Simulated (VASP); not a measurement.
# MgNiH (P4/mmm) in VASP: notebook

Runs on MgNiH. Level: PBEsol. Tasks: relaxation of cell and atoms.

All numbers are computed with VASP 6.6.1; they aren't measurements. Logs are shortened: lines on timing, memory, paths and dates and some standing lists are left out, and cuts for length are marked.

**1. The cell of the first run**

Symmetry: P4/mmm, No. 123, tetragonal system. Conventional cell: a = 2.628 Å, b = 2.628 Å, c = 3.024 Å, α = 90.00°, β = 90.00°, γ = 90.00°. Within 2.5 Å of Mg (site symmetry 4/mmm) lie 4 H at 1.86 Å and 8 Ni at 2.40 Å. Within 2.0 Å of Ni (site symmetry 4/mmm) lie 2 H at 1.51 Å. Within 2.0 Å of H (site symmetry 4/mmm) lie 2 Ni at 1.51 Å and 4 Mg at 1.86 Å.

**2. Relaxation of cell and atoms, PBEsol, target pressure 90 GPa, at which the enthalpy is minimised**

Input file INCAR:

```
SYSTEM = MgNiH
PREC = Accurate
ENCUT = 600
EDIFF = 1E-6
ISMEAR = 0
SIGMA = 0.1
LREAL = .False.
LASPH = .True.
NELM = 80
ALGO = Normal
ISIF = 3
LWAVE = .False.
LCHARG = .False.
GGA = PS
IBRION = 2
NSW = 70
EDIFFG = -0.008
PSTRESS = 900.0
```

Input file KPOINTS:

```
Automatic mesh
0
Gamma
  16 16 14
  0 0 0
```

Input file POSCAR:

```
MgNiH
1.0
    2.6280291629      0.0000000000      0.0000000000
    0.0000000000      2.6280291629      0.0000000000
    0.0000000000      0.0000000000      3.0240936683
Mg Ni H
1 1 1
Direct
    0.0000000000      0.0000000000      0.0000000000
    0.5000000000      0.5000000000      0.5000000000
    0.5000000000      0.5000000000      0.0000000000
```

Potentials or basis: VASP PAW PBE potentials, release 64 (Mg, Ni, H).

Command:

```sh
$ cat potpaw_PBE.64/Mg/POTCAR potpaw_PBE.64/Ni/POTCAR potpaw_PBE.64/H/POTCAR > POTCAR
$ mpirun -np 1 vasp_std > vasp.out
```

OUTCAR:

```text
SYSTEM = MgNiH
   PREC = Accurate
   ENCUT = 600
   EDIFF = 1E-6
   ISMEAR = 0
   LREAL = .False.
   LASPH = .True.
   NELM = 80
   ISIF = 3
   GGA = PS
   IBRION = 2
   NSW = 70
   EDIFFG = -0.008
   PSTRESS = 900.0

 ion  position               nearest neighbor table
   1  0.000  0.000  0.000-   3 1.86   3 1.86   3 1.86   3 1.86   2 2.40   2 2.40   2 2.40   2 2.40
                             2 2.40   2 2.40   2 2.40   2 2.40
   2  0.500  0.500  0.500-   3 1.51   3 1.51   1 2.40   1 2.40   1 2.40   1 2.40   1 2.40   1 2.40
                             1 2.40   1 2.40
   3  0.500  0.500  0.000-   2 1.51   2 1.51   1 1.86   1 1.86   1 1.86   1 1.86

  LATTYP: Found a simple tetragonal cell.
 ALAT       =     2.6280291629
 C/A-ratio  =     1.1507078045

  Lattice vectors:

 A1 = (   2.6280291629,   0.0000000000,   0.0000000000)
 A2 = (   0.0000000000,   2.6280291629,   0.0000000000)
 A3 = (   0.0000000000,   0.0000000000,   3.0240936683)

Analysis of symmetry for initial positions (statically):
=====================================================================
 Subroutine PRICEL returns:
 Original cell was already a primitive cell.

 Routine SETGRP: Setting up the symmetry group for a
 simple tetragonal supercell.

 Subroutine GETGRP returns: Found 16 space group operations
 (whereof 16 operations were pure point group operations)
 out of a pool of 16 trial point group operations.

The static configuration has the point symmetry D_4h.

Analysis of symmetry for dynamics (positions and initial velocities):
=====================================================================
 Subroutine PRICEL returns:
 Original cell was already a primitive cell.

 Routine SETGRP: Setting up the symmetry group for a
 simple tetragonal supercell.

 Subroutine GETGRP returns: Found 16 space group operations
 (whereof 16 operations were pure point group operations)
 out of a pool of 16 trial point group operations.

The dynamic configuration has the point symmetry D_4h.

 Subroutine INISYM returns: Found 16 space group operations
 (whereof 16 operations are pure point group operations),
 and found     1 'primitive' translations

----------------------------------------------------------------------------------------

                                     Primitive cell

  volume of cell :      20.8860

  direct lattice vectors                    reciprocal lattice vectors
     2.628029163  0.000000000  0.000000000     0.380513281  0.000000000  0.000000000
     0.000000000  2.628029163  0.000000000     0.000000000  0.380513281  0.000000000
     0.000000000  0.000000000  3.024093668     0.000000000  0.000000000  0.330677588

  length of vectors
     2.628029163  2.628029163  3.024093668     0.380513281  0.380513281  0.330677588

  position of ions in fractional coordinates (direct lattice)
     0.000000000  0.000000000  0.000000000
     0.500000000  0.500000000  0.500000000
     0.500000000  0.500000000  0.000000000

  ion indices of the primitive-cell ions
   primitive index   ion index
                 1           1
                 2           2
                 3           3

----------------------------------------------------------------------------------------

 KPOINTS: Automatic mesh

Automatic generation of k-mesh.
 Grid dimensions read from file:
 generate k-points for:   16   16   14

 Generating k-lattice:

  Cartesian coordinates                     Fractional coordinates (reciprocal lattice)
     0.023782080  0.000000000  0.000000000     0.062500000  0.000000000  0.000000000
     0.000000000  0.023782080  0.000000000     0.000000000  0.062500000  0.000000000
     0.000000000  0.000000000  0.023619828     0.000000000  0.000000000  0.071428571

  Length of vectors
     0.023782080  0.023782080  0.023619828

  Shift w.r.t. Gamma in fractional coordinates (k-lattice)
     0.000000000  0.000000000  0.000000000

 Subroutine IBZKPT returns following result:
 ===========================================

 Found    360 irreducible k-points:

 Following reciprocal coordinates:
            Coordinates               Weight
  0.000000  0.000000  0.000000      1.000000
  0.062500  0.000000  0.000000      4.000000
  0.125000  0.000000  0.000000      4.000000
  0.187500  0.000000  0.000000      4.000000
  0.250000  0.000000  0.000000      4.000000
  0.312500  0.000000  0.000000      4.000000
[... 16 lines left out ...]
  0.437500  0.125000  0.000000      8.000000
  0.500000  0.125000  0.000000      4.000000
 [... further k-points ...]
   k-points           NKPTS =    360   k-points in BZ     NKDIM =    360   number of bands    NBANDS=     10
   number of dos      NEDOS =    301   number of ions     NIONS =      3
   total plane-waves  NPLWV =  13824
   dimension x,y,z NGX =    24 NGY =   24 NGZ =   24
   dimension x,y,z NGXF=    48 NGYF=   48 NGZF=   48
   ions per type =               1   1   1
   NGX,Y,Z   is equivalent  to a cutoff of  15.18, 15.18, 13.19 a.u.
   NGXF,Y,Z  is equivalent  to a cutoff of  30.36, 30.36, 26.39 a.u.
 SYSTEM =  MgNiH
   PREC   = accura    normal or accurate (medium, high low for compatibility)
   ISTART =      0    job   : 0-new  1-cont  2-samecut
   ICHARG =      2    charge: 1-file 2-atom 10-const
   ISPIN  =      1    spin polarized calculation?
   LNONCOLLINEAR =      F non collinear calculations
   LSORBIT =      F    spin-orbit coupling
   LASPH  =      T    aspherical Exc in radial PAW
   ENCUT  =  600.0 eV  44.10 Ry    6.64 a.u.   5.25  5.25  6.04*2*pi/ulx,y,z
   NELM   =     80;   NELMIN=  2; NELMDL= -5     # of ELM steps
   EDIFF  = 0.1E-05   stopping-criterion for ELM
   LREAL  =      F    real-space projection
   EDIFFG = -.8E-02   stopping-criterion for IOM
   NSW    =     70    number of steps for IOM
   IBRION =      2    ionic relax: 0-MD 1-quasi-New 2-CG
   NFREE  =      1    steps in history (QN), initial steepest desc. (CG)
   ISIF   =      3    stress and relaxation
   ISYM   =      2    0-nonsym 1-usesym 2-fastsym
   POTIM  = 0.5000    time-step for ionic-motion
   TEBEG  =    0.0;   TEEND  =   0.0 temperature during run
   PSTRESS=  900.0 pullay stress
   NELECT =      13.0000    total number of electrons
   NUPDOWN=      -1.0000    fix difference up-down
   EMIN   =  10.00;   EMAX   =-10.00  energy-range for DOS
   EFERMI =   0.00;   METHOD = LEGACY
   ISMEAR =     0;   SIGMA  =   0.10  broadening in eV -4-tet -1-fermi 0-gaus
   EFERMI_NEDOS =   21; number of points for ismear=-14 and -15
   IALGO  =     38    algorithm
   IMIX   =      4    mixing-type and parameters
     AMIX     =   0.40;   BMIX     =  1.00
     AMIX_MAG =   1.60;   BMIX_MAG =  1.00
  volume/ion in A,a.u.               =       6.96        46.98
  Fermi-wavevector in a.u.,A,eV,Ry     =   1.397775  2.641413 26.582740  1.953776
  Thomas-Fermi vector in A             =   2.520999
   LORBIT       =      0    0 simple, 1 ext, 2 COOP (PROOUT), +10 PAW based schemes
   GGA     = PS    functional components
   LHFCALC =     F    Hartree Fock is set to
   AEXX    =    0.0000 exact exchange contribution
   IVDW    =     0    specifies the selected vdW correction
   LEPSILON=     F    determine dielectric tensor
   LRPA    =     F    only Hartree local field effects (RPA)
 conjugate gradient relaxation of ions
 non-spin polarized calculation
 Gauss-broadening in eV      SIGMA  =   0.10
  energy-cutoff  :      600.00
  volume of cell :       20.89
 maximum number of plane-waves:       728
 NGX is ok and might be reduce to    24
   NGX = 11   NGY = 11   NGZ = 13

--------------------------------------- Ionic step        1  -------------------------------------------

 number of electron      12.9999993 magnetization

 Free energy of the ion-electron system (eV)
  ---------------------------------------------------
  ext. energy  EPLUGINS =         0.00000000
  ---------------------------------------------------
  free energy    TOTEN  =       -10.18326502 eV

  energy without entropy =      -10.17977341  energy(sigma->0) =      -10.18151922

 E-fermi :   9.7756     XC(G=0): -12.9410

 val. band max:        9.7752313447   @ k =   0.3750   0.3125   0.3571
 cond. band min:       9.7944991414   @ k =   0.4375   0.2500   0.2857
 fundamental gap:      0.0192677967
 Fermi energy:         9.7755642989

 k-point     1 :       0.0000    0.0000    0.0000
  band No.  band energies     occupation
      1      -3.3445      2.00000
      2       4.0464      2.00000
      3       5.9970      2.00000
      4       7.6360      2.00000
      5       7.6360      2.00000
      6       8.3561      2.00000
      7      14.1272      0.00000
      8      15.8504      0.00000
      9      19.2917      0.00000
     10      19.2917      0.00000

 k-point     2 :       0.0625    0.0000    0.0000
  band No.  band energies     occupation
      1      -3.2729      2.00000
      2       4.0809      2.00000
      3       6.0163      2.00000
      4       7.5838      2.00000
      5       7.6411      2.00000
      6       8.3245      2.00000
      7      14.2339      0.00000
      8      15.6890      0.00000
      9      18.0662      0.00000
     10      19.3681      0.00000

 k-point     3 :       0.1250    0.0000    0.0000
  band No.  band energies     occupation
      1      -3.0619      2.00000
      2       4.1796      2.00000
      3       6.0681      2.00000
      4       7.4416      2.00000
      5       7.6556      2.00000
      6       8.2361      2.00000
      7      14.5386      0.00000
      8      14.9291      0.00000
      9      17.1797      0.00000
     10      19.5889      0.00000
[... 412 lines left out ...]
 POSITION                                       TOTAL-FORCE (eV/Angst)
 -----------------------------------------------------------------------------------
      0.00000      2.58318      3.02942         0.000000      0.000000      0.000000
      1.29159      1.29159      1.51471         0.000000     -0.000000      0.000000
      1.29159      1.29159      3.02942         0.000000      0.000000      0.000000
 -----------------------------------------------------------------------------------
    total drift:                                0.000000     -0.000000     -0.000000

  FREE ENERGIE OF THE ION-ELECTRON SYSTEM (eV)
  ---------------------------------------------------
  free  energy   TOTEN  =        -9.8390249388 eV

  energy  without entropy=       -9.8354622153  energy(sigma->0) =       -9.83724358

  enthalpy is  TOTEN    =         1.5163523345 eV   P V=       11.3553772732

--------------------------------------- Ionic step        5  -------------------------------------------

 number of electron      13.0000003 magnetization

 Free energy of the ion-electron system (eV)
  ---------------------------------------------------
  ext. energy  EPLUGINS =         0.00000000
  ---------------------------------------------------
  free energy    TOTEN  =        -9.83550603 eV

  energy without entropy =       -9.83188978  energy(sigma->0) =       -9.83369790

 E-fermi :  10.2348     XC(G=0): -13.1222

 val. band max:       10.2337065037   @ k =   0.4375   0.1875   0.1429
 cond. band min:      10.2588603069   @ k =   0.3750   0.3750   0.5000
 fundamental gap:      0.0251538032
 Fermi energy:        10.2348226186

 k-point     1 :       0.0000    0.0000    0.0000
  band No.  band energies     occupation
      1      -3.1798      2.00000
      2       4.3352      2.00000
      3       6.2766      2.00000
      4       8.0265      2.00000
      5       8.0265      2.00000
      6       8.8149      2.00000
      7      14.0899      0.00000
      8      16.0831      0.00000
      9      20.3307      0.00000
     10      20.3307      0.00000

 k-point     2 :       0.0625    0.0000    0.0000
  band No.  band energies     occupation
      1      -3.1045      2.00000
      2       4.3740      2.00000
      3       6.2986      2.00000
      4       7.9655      2.00000
      5       8.0322      2.00000
      6       8.7810      2.00000
      7      14.2047      0.00000
      8      15.9696      0.00000
      9      18.8637      0.00000
     10      20.4077      0.00000

 k-point     3 :       0.1250    0.0000    0.0000
  band No.  band energies     occupation
      1      -2.8825      2.00000
      2       4.4855      2.00000
      3       6.3581      2.00000
      4       7.8007      2.00000
      5       8.0484      2.00000
      6       8.6862      2.00000
      7      14.5299      0.00000
      8      15.4050      0.00000
      9      17.7250      0.00000
     10      20.6295      0.00000
[... 286 lines left out ...]
 VOLUME and BASIS-vectors are now :
 -----------------------------------------------------------------------------
  energy-cutoff  :      600.00
  volume of cell :       20.21
      direct lattice vectors                 reciprocal lattice vectors
     2.576557813  0.000000000  0.000000000     0.388114715  0.000000000  0.000000000
     0.000000000  2.576557813 -0.000000000     0.000000000  0.388114715 -0.000000000
     0.000000000  0.000000000  3.043882048     0.000000000  0.000000000  0.328527842

 POSITION                                       TOTAL-FORCE (eV/Angst)
 -----------------------------------------------------------------------------------
      0.00000      0.00000      0.00000         0.000000      0.000000      0.000000
      1.28828      1.28828      1.52194         0.000000     -0.000000      0.000000
      1.28828      1.28828     -0.00000         0.000000      0.000000      0.000000
 -----------------------------------------------------------------------------------
    total drift:                                0.000000     -0.000000     -0.000000

  FREE ENERGIE OF THE ION-ELECTRON SYSTEM (eV)
  ---------------------------------------------------
  free  energy   TOTEN  =        -9.8355060275 eV

  energy  without entropy=       -9.8318897750  energy(sigma->0) =       -9.83369790

  enthalpy is  TOTEN    =         1.5156352660 eV   P V=       11.3511412935

 reached required accuracy - stopping structural energy minimisation
```

Run time: 8.1 min. Hardware: 1 thread of Oxide Virtual Turin-like, shared host; peak memory 0.23 GiB.

Results:

```yaml
Free_energy: -9.8355 eV
Relaxed_volume: 6.74 Å³/atom
Relaxed_cell: a = 2.577 Å, b = 2.577 Å, c = 3.044 Å, α = 90.00°, β = 90.00°, γ = 90.00°
Space_group_after_relaxing_to_0.1_Å: P4/mmm (No. 123)
Energy_change_on_relaxing_the_run_minimises_the_enthalpy: +115.9 meV/atom
Ionic_steps: 5
Pressure_after_relaxing: 89.9 GPa
Band_gap_on_the_k_mesh: zero (an odd number of electrons leaves a band half filled)
```

Step by step:
| step | energy change (eV) | largest force (eV/Å) | pressure (GPa) | volume (Å³) |
| --- | --- | --- | --- | --- |
| 1 | 0.0000 | 0.0000 | 77.83 | 20.89 |
| 2 | 0.9029 | 0.0000 | 111.23 | 19.33 |
| 3 | 0.3429 | 0.0000 | 90.63 | 20.23 |
| 4 | 0.3442 | 0.0000 | 90.15 | 20.21 |
| 5 | 0.3478 | 0.0000 | 89.93 | 20.21 |

Final structure:
```
Mg Ni H
1.0
     2.57656    0.00000    0.00000
     0.00000    2.57656    0.00000
     0.00000    0.00000    3.04388
Mg Ni H
1 1 1
Cartesian
  0.0000 0.0000 0.0000
  1.2883 1.2883 1.5219
  1.2883 1.2883 0.0000
```

Caveat: the cell is relaxed towards a set pressure, so the run minimises the enthalpy, not the energy; the PAW data sets were made with another functional, which shifts forces and pressure a little.

**3. Relaxation of cell and atoms, PBEsol, target pressure 12 GPa, at which the enthalpy is minimised**

This run uses another cell than the first one, of 9.06 Å³/atom.

Input file INCAR:

```
SYSTEM = MgNiH
PREC = Accurate
ENCUT = 600
EDIFF = 1E-7
ISMEAR = 0
SIGMA = 0.1
LREAL = .FALSE.
LASPH = .TRUE.
NELM = 80
ALGO = Normal
ISIF = 3
LWAVE = .FALSE.
LCHARG = .FALSE.
GGA = PS
IBRION = 2
NSW = 70
EDIFFG = -0.008
PSTRESS = 120.0
```

Input file KPOINTS:

```
regular mesh
0
G
  14 14 14
  0 0 0
```

Input file POSCAR:

```
MgNiH
1.0
    2.9460273442      0.0000000000      0.0000000000
    0.0000000000      2.9460273442      0.0000000000
    0.0000000000      0.0000000000      3.1312023123
Mg Ni H
1 1 1
Direct
    0.0000000000      0.0000000000      0.0000000000
    0.5000000000      0.5000000000      0.5000000000
    0.5000000000      0.5000000000      0.0000000000
```

Potentials or basis: VASP PAW PBE potentials, release 64 (Mg, Ni, H).

Command:

```sh
$ cat potpaw_PBE.64/Mg/POTCAR potpaw_PBE.64/Ni/POTCAR potpaw_PBE.64/H/POTCAR > POTCAR
$ mpirun -np 1 vasp_std > vasp.out
```

Run time: 6.4 min. Hardware: 1 thread of Oxide Virtual Turin-like, shared host; peak memory 0.24 GiB.

It converged, with:

```
Free energy                                                : -11.7026 eV
Relaxed volume                                             : 9.09 Å³/atom
Relaxed cell                                               : a = 2.927 Å, b = 2.927 Å, c = 3.183 Å, α = 90.00°, β = 90.00°, γ = 90.00°
Space group after relaxing (to 0.1 Å)                      : P4/mmm (No. 123)
Energy change on relaxing (the run minimises the enthalpy) : -4.3 meV/atom
Ionic steps                                                : 5
Pressure after relaxing                                    : 12.0 GPa
Band gap on the k mesh                                     : zero (an odd number of electrons leaves a band half filled)
```

Stress tensor (GPa, compression positive):
```
11.99  0.00  0.00
 0.00 11.99  0.00
 0.00  0.00 12.13
```

The path:
```csv
step,energy change (eV),largest force (eV/Å),pressure (GPa),volume (Å³)
1,0.0000,0.0000,13.43,27.18
2,-0.0280,0.0000,11.22,27.49
3,-0.0291,0.0000,11.13,27.51
4,-0.0206,0.0000,11.62,27.38
5,-0.0128,0.0000,12.04,27.27
```

Final structure:
```cif
data_structure
_symmetry_space_group_name_H-M 'P 1'
_symmetry_Int_Tables_number 1
_cell_length_a 2.9269
_cell_length_b 2.9269
_cell_length_c 3.1833
_cell_angle_alpha 90.000
_cell_angle_beta 90.000
_cell_angle_gamma 90.000
_cell_volume 27.27
loop_
_atom_site_label
_atom_site_type_symbol
_atom_site_fract_x
_atom_site_fract_y
_atom_site_fract_z
_atom_site_occupancy
Mg1 Mg 0.00000 0.00000 0.00000 1
Ni1 Ni 0.50000 0.50000 0.50000 1
H1 H 0.50000 0.50000 0.00000 1
```

Levels at points of the mesh, in eV from the Fermi level:
```csv
k point,band 5,band 6,band 7,band 8,band 9,band 10
"(0.00, 0.00, 0.00)",-1.57,-1.08,4.68,5.56,7.30,7.30
"(0.50, 0.00, 0.00)",-1.57,-1.49,-0.39,7.67,8.66,8.91
"(0.50, 0.50, 0.00)",-1.00,-1.00,-0.71,0.51,4.79,12.33
"(0.00, 0.00, 0.50)",-1.98,-1.69,-1.04,8.23,9.14,10.81
"(0.50, 0.00, 0.50)",-1.65,-1.53,-0.91,0.97,3.42,10.43
"(0.50, 0.50, 0.50)",-1.66,-0.70,2.62,2.62,5.06,5.06
```

Caveat: the cell is relaxed towards a set pressure, so the run minimises the enthalpy, not the energy; the PAW data sets were made with another functional, which shifts forces and pressure a little.
